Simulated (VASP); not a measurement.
# Li2Ga (Cmcm) in VASP: a series of runs

The runs below take Li2Ga through single point, with PBEsol.

All numbers are computed with VASP 6.6.1; they aren't measurements. Logs are shortened: lines on timing, memory, paths and dates and some standing lists are left out, and cuts for length are marked.

## Step 1: The cell of the first run

It takes space group Cmcm (No. 63, orthorhombic). The conventional cell has a = 4.562 Å, b = 9.542 Å, c = 4.364 Å, α = 90.00°, β = 90.00°, γ = 90.00°. Within 3.6 Å of Li (site symmetry m2m) lie 7 Li at 2.71 to 3.29 Å and 7 Ga at 2.77 to 3.20 Å. Within 3.6 Å of Li (site symmetry m2m) lie 5 Ga at 2.70 to 3.05 Å and 9 Li at 2.71 to 3.29 Å. Ga (site symmetry m2m) has 2 Ga at 2.62 Å and 12 Li at 2.70 to 3.20 Å within 3.5 Å.

## Step 2: Single point, PBEsol

INCAR reads:

```
PREC = Accurate
ENCUT = 520
EDIFF = 1E-6
ISMEAR = 1
SIGMA = 0.05
LREAL = F
LASPH = T
NELM = 60
ALGO = Normal
ISIF = 2
LWAVE = F
LCHARG = F
GGA = PS
NBANDS = 28
```

KPOINTS reads:

```
regular mesh
0
Gamma
  2 2 2
```

POSCAR reads:

```
Li2Ga
1.0
    2.2810000000     -4.7710000000      0.0000000000
    2.2810000000      4.7710000000      0.0000000000
    0.0000000000      0.0000000000      4.3640000000
Li Ga
4 2
Direct
    0.5880000000      0.4120000000      0.2500000000
    0.4120000000      0.5880000000      0.7500000000
    0.2430000000      0.7570000000      0.2500000000
    0.7570000000      0.2430000000      0.7500000000
    0.9237000000      0.0763000000      0.2500000000
    0.0763000000      0.9237000000      0.7500000000
```

Potentials or basis: VASP PAW PBE potentials, release 64 (Li_sv, Ga_d).

On the command line:

```
$ cat potpaw_PBE.64/Li_sv/POTCAR potpaw_PBE.64/Ga_d/POTCAR > POTCAR
$ mpirun -np 1 vasp_std > vasp.out
```

OUTCAR:

```text
PREC = Accurate
   ENCUT = 520
   EDIFF = 1E-6
   ISMEAR = 1
   LREAL = F
   LASPH = T
   NELM = 60
   ISIF = 2
   GGA = PS

 ion  position               nearest neighbor table
   1  0.588  0.412  0.250-
   2  0.412  0.588  0.750-
   3  0.243  0.757  0.250-   6 2.70   6 2.70
   4  0.757  0.243  0.750-   5 2.70   5 2.70
   5  0.924  0.076  0.250-   6 2.62   6 2.62   4 2.70   4 2.70
   6  0.076  0.924  0.750-   5 2.62   5 2.62   3 2.70   3 2.70

  LATTYP: Found a base centered orthorhombic cell.
 ALAT       =     4.5620000000
 B/A-ratio  =     2.0916264796
 C/A-ratio  =     0.9565979833

  Lattice vectors:

 A1 = (   2.2810000000,  -4.7710000000,   0.0000000000)
 A2 = (   2.2810000000,   4.7710000000,   0.0000000000)
 A3 = (   0.0000000000,   0.0000000000,   4.3640000000)

Analysis of symmetry for initial positions (statically):
=====================================================================
 Subroutine PRICEL returns:
 Original cell was already a primitive cell.

 Routine SETGRP: Setting up the symmetry group for a
 base centered orthorhombic supercell.

 Subroutine GETGRP returns: Found  8 space group operations
 (whereof  4 operations were pure point group operations)
 out of a pool of  8 trial point group operations.

The static configuration has the point symmetry C_2h.
 The point group associated with its full space group is D_2h.

Analysis of symmetry for dynamics (positions and initial velocities):
=====================================================================
 Subroutine PRICEL returns:
 Original cell was already a primitive cell.

 Routine SETGRP: Setting up the symmetry group for a
 base centered orthorhombic supercell.

 Subroutine GETGRP returns: Found  8 space group operations
 (whereof  4 operations were pure point group operations)
 out of a pool of  8 trial point group operations.

The dynamic configuration has the point symmetry C_2h.
 The point group associated with its full space group is D_2h.

 Subroutine INISYM returns: Found  8 space group operations
 (whereof  4 operations are pure point group operations),
 and found     1 'primitive' translations

----------------------------------------------------------------------------------------

                                     Primitive cell

  volume of cell :      94.9838

  direct lattice vectors                    reciprocal lattice vectors
[... 78 lines left out ...]
   EDIFFG = 0.1E-04   stopping-criterion for IOM
   NSW    =      0    number of steps for IOM
   IBRION =     -1    ionic relax: 0-MD 1-quasi-New 2-CG
   NFREE  =      0    steps in history (QN), initial steepest desc. (CG)
   ISIF   =      2    stress and relaxation
   ISYM   =      2    0-nonsym 1-usesym 2-fastsym
   POTIM  = 0.5000    time-step for ionic-motion
   TEBEG  =    0.0;   TEEND  =   0.0 temperature during run
   PSTRESS=    0.0 pullay stress
   NELECT =      38.0000    total number of electrons
   NUPDOWN=      -1.0000    fix difference up-down
   EMIN   =  10.00;   EMAX   =-10.00  energy-range for DOS
   EFERMI =   0.00;   METHOD = LEGACY
   ISMEAR =     1;   SIGMA  =   0.05  broadening in eV -4-tet -1-fermi 0-gaus
   EFERMI_NEDOS =   21; number of points for ismear=-14 and -15
   IALGO  =     38    algorithm
   IMIX   =      4    mixing-type and parameters
     AMIX     =   0.40;   BMIX     =  1.00
     AMIX_MAG =   1.60;   BMIX_MAG =  1.00
  volume/ion in A,a.u.               =      15.83       106.83
  Fermi-wavevector in a.u.,A,eV,Ry     =   1.206293  2.279564 19.798427  1.455143
  Thomas-Fermi vector in A             =   2.341965
   LORBIT       =      0    0 simple, 1 ext, 2 COOP (PROOUT), +10 PAW based schemes
   GGA     = PS    functional components
   LHFCALC =     F    Hartree Fock is set to
   AEXX    =    0.0000 exact exchange contribution
   IVDW    =     0    specifies the selected vdW correction
   LEPSILON=     F    determine dielectric tensor
   LRPA    =     F    only Hartree local field effects (RPA)
 non-spin polarized calculation
 Methfessel and Paxton  Order N= 1 SIGMA  =   0.05
  energy-cutoff  :      520.00
  volume of cell :       94.98
 maximum number of plane-waves:      2574
 NGX is ok and might be reduce to    40
   NGX = 19   NGY = 19   NGZ = 17

 number of electron      38.0000025 magnetization

 Free energy of the ion-electron system (eV)
  ---------------------------------------------------
  ext. energy  EPLUGINS =         0.00000000
  ---------------------------------------------------
  free energy    TOTEN  =       -15.90169634 eV

  energy without entropy =      -15.89817015  energy(sigma->0) =      -15.90052094

 E-fermi :   3.4672     XC(G=0):  -9.1600

 val. band max:        2.9578757900   @ k =   0.5000   0.0000   0.0000
 cond. band min:       3.4672292294   @ k =   0.5000   0.5000   0.5000
 fundamental gap:      0.5093534394
 Fermi energy:         3.4672292294

 k-point     1 :       0.0000    0.0000    0.0000
  band No.  band energies     occupation
      1     -42.8346      2.00000
      2     -42.8128      2.00000
      3     -42.4942      2.00000
      4     -42.4864      2.00000
      5     -11.4520      2.00000
      6     -11.4146      2.00000
[... 175 lines left out ...]
     27      10.0038      0.00000
     28      10.0038      0.00000

------------------------ aborting loop because EDIFF is reached ----------------------------------------

  FORCE on cell =-STRESS in cart. coord.  units (eV):
  Direction    XX          YY          ZZ          XY          YZ          ZX
  --------------------------------------------------------------------------------------
  -------------------------------------------------------------------------------------
  Total       -1.8896827     -0.5384066     -1.4533600      0.0000000      0.0000000      0.0000000
  in kB      -31.8749878     -9.0817910    -24.5151386      0.0000000      0.0000000      0.0000000
  external PRESSURE =     -21.8239725 kB  Pullay stress =       0.0000000 kB

 VOLUME and BASIS-vectors are now :
 -----------------------------------------------------------------------------
  energy-cutoff  :      520.00
  volume of cell :       94.98
      direct lattice vectors                 reciprocal lattice vectors
     2.281000000 -4.771000000  0.000000000     0.219202104 -0.104799832  0.000000000
     2.281000000  4.771000000  0.000000000     0.219202104  0.104799832  0.000000000
     0.000000000  0.000000000  4.364000000     0.000000000  0.000000000  0.229147571

 POSITION                                       TOTAL-FORCE (eV/Angst)
 -----------------------------------------------------------------------------------
      2.28100     -0.83970      1.09100         0.000000      0.095308     -0.000000
      2.28100      0.83970      3.27300         0.000000     -0.095308     -0.000000
      2.28100      2.45229      1.09100         0.000000      0.377629     -0.000000
      2.28100     -2.45229      3.27300         0.000000     -0.377629     -0.000000
      2.28100     -4.04295      1.09100         0.000000     -0.170863      0.000000
      2.28100      4.04295      3.27300         0.000000      0.170863      0.000000
 -----------------------------------------------------------------------------------
    total drift:                               -0.000000     -0.000000      0.000000

  FREE ENERGIE OF THE ION-ELECTRON SYSTEM (eV)
  ---------------------------------------------------
  free  energy   TOTEN  =       -15.9016963355 eV

  energy  without entropy=      -15.8981701506  energy(sigma->0) =      -15.90052094
```

stdout:

```text
POSCAR found type information on POSCAR LiGa
 POSCAR found :  2 types and       6 ions
 scaLAPACK will be used
 -----------------------------------------------------------------------------
|                                                                             |
|                                                                             |
|     You enforced a specific xc type in the INCAR file but a different       |
|     I HOPE YOU KNOW WHAT YOU ARE DOING!                                     |
|                                                                             |
 -----------------------------------------------------------------------------

 LDA part: xc-table for (Slater+PW92), standard interpolation
 POSCAR, INCAR and KPOINTS ok, starting setup
 FFT: planning ... GRIDC
 FFT: planning ... GRID_SOFT
 FFT: planning ... GRID
 WAVECAR not read
 entering main loop
```

Wall time 30 s (1 thread of Intel Xeon 8259CL, shared host); peak memory 0.22 GiB.

Results:

```yaml
Free_energy: -15.9017 eV
Largest_force: 0.378 eV/Å
Band_gap_on_the_k_mesh: zero (bands 19 and 20 overlap by 2.65 eV)
```

Forces on the atoms (eV/Å):
```
Li   0.000  0.095  0.000
Li   0.000 -0.095  0.000
Li   0.000  0.378  0.000
Li   0.000 -0.378  0.000
Ga   0.000 -0.171  0.000
Ga   0.000  0.171  0.000
```

Levels at points of the mesh, in eV from the Fermi level:
| k point | band 17 | band 18 | band 19 | band 20 | band 21 | band 22 |
| --- | --- | --- | --- | --- | --- | --- |
| (0.00, 0.00, 0.00) | -1.76 | -1.45 | -0.88 | 0.44 | 1.24 | 1.94 |
| (0.50, 0.00, 0.00) | -3.08 | -1.77 | -0.51 | 1.01 | 1.72 | 1.81 |
| (0.50, 0.50, 0.00) | -2.02 | -0.75 | 0.87 | 0.94 | 1.13 | 2.07 |
| (0.00, 0.00, 0.50) | -0.95 | -0.95 | 0.76 | 0.76 | 0.99 | 0.99 |
| (0.50, 0.00, 0.50) | -2.57 | -2.57 | -1.78 | -1.78 | 1.51 | 1.51 |
| (0.50, 0.50, 0.50) | -3.14 | -3.14 | 0.00 | 0.00 | 2.38 | 2.38 |

Caveat: the k points lie up to 0.76 Å⁻¹ apart, too coarse for converged energies and pressures of a metal; the cutoff is under 1.25 times the usual one of these potentials, so pressure, stress and relaxed cells hold a basis-set (Pulay) error; the PAW data sets were made with another functional, which shifts forces and pressure a little.

## Step 3: Single point, PBEsol

INCAR reads:

```
PREC = Accurate
ENCUT = 520
EDIFF = 1E-7
ISMEAR = 1
SIGMA = 0.05
LREAL = F
LASPH = T
NELM = 100
ALGO = Normal
ISIF = 2
LWAVE = F
LCHARG = T
GGA = PS
LELF = T
LVHAR = T
NBANDS = 28
```

KPOINTS reads:

```
Automatic mesh
0
Gamma
  3 3 3
```

POSCAR is that of step 2.

Potentials or basis: VASP PAW PBE potentials, release 64 (Li_sv, Ga_d).

On the command line:

```
$ cat potpaw_PBE.64/Li_sv/POTCAR potpaw_PBE.64/Ga_d/POTCAR > POTCAR
$ mpirun -np 1 vasp_std > vasp.out
```

Wall time 49 s (1 thread of Intel Xeon 8259CL, shared host); peak memory 0.22 GiB.

The run converged. Its results:

| Item | Value |
| --- | --- |
| Free energy | -16.2662 eV |
| Largest force | 0.385 eV/Å |
| Band gap on the k mesh | zero (bands 19 and 20 overlap by 1.57 eV) |

Forces on the atoms (eV/Å):
```
Li   0.000  0.014  0.000
Li   0.000 -0.014  0.000
Li   0.000  0.096  0.000
Li   0.000 -0.096  0.000
Ga   0.000  0.385  0.000
Ga   0.000 -0.385  0.000
```

Levels at points of the mesh, in eV from the Fermi level:
```csv
k point,band 15,band 16,band 17,band 18,band 19,band 20,band 21,band 22,band 23,band 24
"(0.00, 0.00, 0.00)",-7.89,-2.63,-0.98,-0.59,-0.09,1.35,2.02,2.78,3.37,5.69
```

Caveat: the k points lie up to 0.51 Å⁻¹ apart, too coarse for converged energies and pressures of a metal; the cutoff is under 1.25 times the usual one of these potentials, so pressure, stress and relaxed cells hold a basis-set (Pulay) error; the PAW data sets were made with another functional, which shifts forces and pressure a little.

## Step 4: Single point, PBEsol

INCAR reads:

```
SYSTEM = Li2Ga
PREC = Accurate ; ENCUT = 520
EDIFF = 1E-6 ; ISMEAR = 1
SIGMA = 0.05 ; LREAL = .FALSE.
LASPH = .TRUE. ; NELM = 60
ALGO = Normal ; ISIF = 2
LWAVE = .FALSE. ; LCHARG = .FALSE.
GGA = PS ; NBANDS = 28
```

KPOINTS reads:

```
regular mesh
0
G
  4 4 3
  0 0 0
```

POSCAR is that of step 3.

Potentials or basis: VASP PAW PBE potentials, release 64 (Li_sv, Ga_d).

On the command line:

```
$ cat potpaw_PBE.64/Li_sv/POTCAR potpaw_PBE.64/Ga_d/POTCAR > POTCAR
$ mpirun -np 1 vasp_std > vasp.out
```

OUTCAR:

```text
SYSTEM = Li2Ga
   PREC = Accurate
   ENCUT = 520
   EDIFF = 1E-6
   ISMEAR = 1
   LREAL = .FALSE.
   LASPH = .TRUE.
   NELM = 60
   ISIF = 2
   GGA = PS

 ion  position               nearest neighbor table
   1  0.588  0.412  0.250-
   2  0.412  0.588  0.750-
   3  0.243  0.757  0.250-   6 2.70   6 2.70
   4  0.757  0.243  0.750-   5 2.70   5 2.70
   5  0.924  0.076  0.250-   6 2.62   6 2.62   4 2.70   4 2.70
   6  0.076  0.924  0.750-   5 2.62   5 2.62   3 2.70   3 2.70

  LATTYP: Found a base centered orthorhombic cell.
 ALAT       =     4.5620000000
 B/A-ratio  =     2.0916264796
 C/A-ratio  =     0.9565979833

  Lattice vectors:

 A1 = (   2.2810000000,  -4.7710000000,   0.0000000000)
 A2 = (   2.2810000000,   4.7710000000,   0.0000000000)
 A3 = (   0.0000000000,   0.0000000000,   4.3640000000)

Analysis of symmetry for initial positions (statically):
=====================================================================
 Subroutine PRICEL returns:
 Original cell was already a primitive cell.

 Routine SETGRP: Setting up the symmetry group for a
 base centered orthorhombic supercell.

 Subroutine GETGRP returns: Found  8 space group operations
 (whereof  4 operations were pure point group operations)
 out of a pool of  8 trial point group operations.

The static configuration has the point symmetry C_2h.
 The point group associated with its full space group is D_2h.

Analysis of symmetry for dynamics (positions and initial velocities):
=====================================================================
 Subroutine PRICEL returns:
 Original cell was already a primitive cell.

 Routine SETGRP: Setting up the symmetry group for a
 base centered orthorhombic supercell.
[... 119 lines left out ...]
   EFERMI_NEDOS =   21; number of points for ismear=-14 and -15
   IALGO  =     38    algorithm
   IMIX   =      4    mixing-type and parameters
     AMIX     =   0.40;   BMIX     =  1.00
     AMIX_MAG =   1.60;   BMIX_MAG =  1.00
  volume/ion in A,a.u.               =      15.83       106.83
  Fermi-wavevector in a.u.,A,eV,Ry     =   1.206293  2.279564 19.798427  1.455143
  Thomas-Fermi vector in A             =   2.341965
   LORBIT       =      0    0 simple, 1 ext, 2 COOP (PROOUT), +10 PAW based schemes
   GGA     = PS    functional components
   LHFCALC =     F    Hartree Fock is set to
   AEXX    =    0.0000 exact exchange contribution
   IVDW    =     0    specifies the selected vdW correction
   LEPSILON=     F    determine dielectric tensor
   LRPA    =     F    only Hartree local field effects (RPA)
 non-spin polarized calculation
 Methfessel and Paxton  Order N= 1 SIGMA  =   0.05
  energy-cutoff  :      520.00
  volume of cell :       94.98
 maximum number of plane-waves:      2574
   NGX = 19   NGY = 19   NGZ = 17

 number of electron      38.0000025 magnetization

 Free energy of the ion-electron system (eV)
  ---------------------------------------------------
  ext. energy  EPLUGINS =         0.00000000
  ---------------------------------------------------
  free energy    TOTEN  =       -16.22696747 eV

  energy without entropy =      -16.22540541  energy(sigma->0) =      -16.22644678

 E-fermi :   3.0789     XC(G=0):  -9.1698

 val. band max:        2.8778047410   @ k =   0.5000   0.0000   0.0000
 cond. band min:       3.0883731744   @ k =   0.2500   0.0000   0.3333
 fundamental gap:      0.2105684335
 Fermi energy:         3.0788652302

 k-point     1 :       0.0000    0.0000    0.0000
  band No.  band energies     occupation
      1     -42.7275      2.00000
      2     -42.7055      2.00000
      3     -42.3973      2.00000
      4     -42.3895      2.00000
      5     -11.5689      2.00000
      6     -11.5297      2.00000
[... 423 lines left out ...]
     27       9.5446      0.00000
     28      10.1548      0.00000

------------------------ aborting loop because EDIFF is reached ----------------------------------------

  FORCE on cell =-STRESS in cart. coord.  units (eV):
  Direction    XX          YY          ZZ          XY          YZ          ZX
  --------------------------------------------------------------------------------------
  -------------------------------------------------------------------------------------
  Total       -1.2531053     -1.7520766     -0.8566895      0.0000000      0.0000000      0.0000000
  in kB      -21.1372612    -29.5538612    -14.4505565      0.0000000      0.0000000      0.0000000
  external PRESSURE =     -21.7138930 kB  Pullay stress =       0.0000000 kB

 VOLUME and BASIS-vectors are now :
 -----------------------------------------------------------------------------
  energy-cutoff  :      520.00
  volume of cell :       94.98
      direct lattice vectors                 reciprocal lattice vectors
     2.281000000 -4.771000000  0.000000000     0.219202104 -0.104799832  0.000000000
     2.281000000  4.771000000  0.000000000     0.219202104  0.104799832  0.000000000
     0.000000000  0.000000000  4.364000000     0.000000000  0.000000000  0.229147571

 POSITION                                       TOTAL-FORCE (eV/Angst)
 -----------------------------------------------------------------------------------
      2.28100     -0.83970      1.09100         0.000000      0.024914      0.000000
      2.28100      0.83970      3.27300         0.000000     -0.024914      0.000000
      2.28100      2.45229      1.09100         0.000000      0.150137      0.000000
      2.28100     -2.45229      3.27300         0.000000     -0.150137     -0.000000
      2.28100     -4.04295      1.09100         0.000000      0.047580     -0.000000
      2.28100      4.04295      3.27300         0.000000     -0.047580      0.000000
 -----------------------------------------------------------------------------------
    total drift:                               -0.000000     -0.000000      0.000000

  FREE ENERGIE OF THE ION-ELECTRON SYSTEM (eV)
  ---------------------------------------------------
  free  energy   TOTEN  =       -16.2269674663 eV

  energy  without entropy=      -16.2254054108  energy(sigma->0) =      -16.22644678
```

OSZICAR:

```text
N       E                     dE             d eps       ncg     rms          rms(c)
DAV:   1     0.247087238928E+03    0.24709E+03   -0.17867E+04   788   0.190E+03
DAV:   2     0.225566190244E+02   -0.22453E+03   -0.21823E+03   800   0.455E+02
DAV:   3    -0.113637248910E+02   -0.33920E+02   -0.33582E+02  1164   0.122E+02
DAV:   4    -0.160166029667E+02   -0.46529E+01   -0.45783E+01  1408   0.386E+01
DAV:   5    -0.164314109400E+02   -0.41481E+00   -0.41450E+00  1136   0.812E+00    0.256E+00
DAV:   6    -0.162621829589E+02    0.16923E+00   -0.47355E-01  1104   0.804E+00    0.125E+00
DAV:   7    -0.162303493102E+02    0.31834E-01   -0.71168E-02  1316   0.225E+00    0.380E-01
DAV:   8    -0.162269074816E+02    0.34418E-02   -0.15818E-02  1396   0.825E-01    0.955E-02
DAV:   9    -0.162269742533E+02   -0.66772E-04   -0.14249E-03  1088   0.231E-01    0.518E-02
DAV:  10    -0.162269677789E+02    0.64744E-05   -0.12319E-04  1404   0.908E-02    0.733E-03
DAV:  11    -0.162269674663E+02    0.31255E-06   -0.71637E-06  1104   0.236E-02
   1 F= -.16226967E+02 E0= -.16226447E+02  d E =-.156206E-02
```

Run time: 68 s. Hardware: 1 thread of Intel Xeon 8259CL, shared host; peak memory 0.21 GiB.

Results:

* Free energy: -16.2270 eV
* Largest force: 0.150 eV/Å
* Band gap on the k mesh: zero (bands 19 and 20 overlap by 2.24 eV)

Forces in eV/Å, atoms in the order of the input:
```
Li   0.000  0.025  0.000
Li   0.000 -0.025  0.000
Li   0.000  0.150  0.000
Li   0.000 -0.150  0.000
Ga   0.000  0.048  0.000
Ga   0.000 -0.048  0.000
```

Caveat: the k points lie up to 0.48 Å⁻¹ apart, too coarse for converged energies and pressures of a metal; the cutoff is under 1.25 times the usual one of these potentials, so pressure, stress and relaxed cells hold a basis-set (Pulay) error; the PAW data sets were made with another functional, which shifts forces and pressure a little.

[end of part 1 of 2]
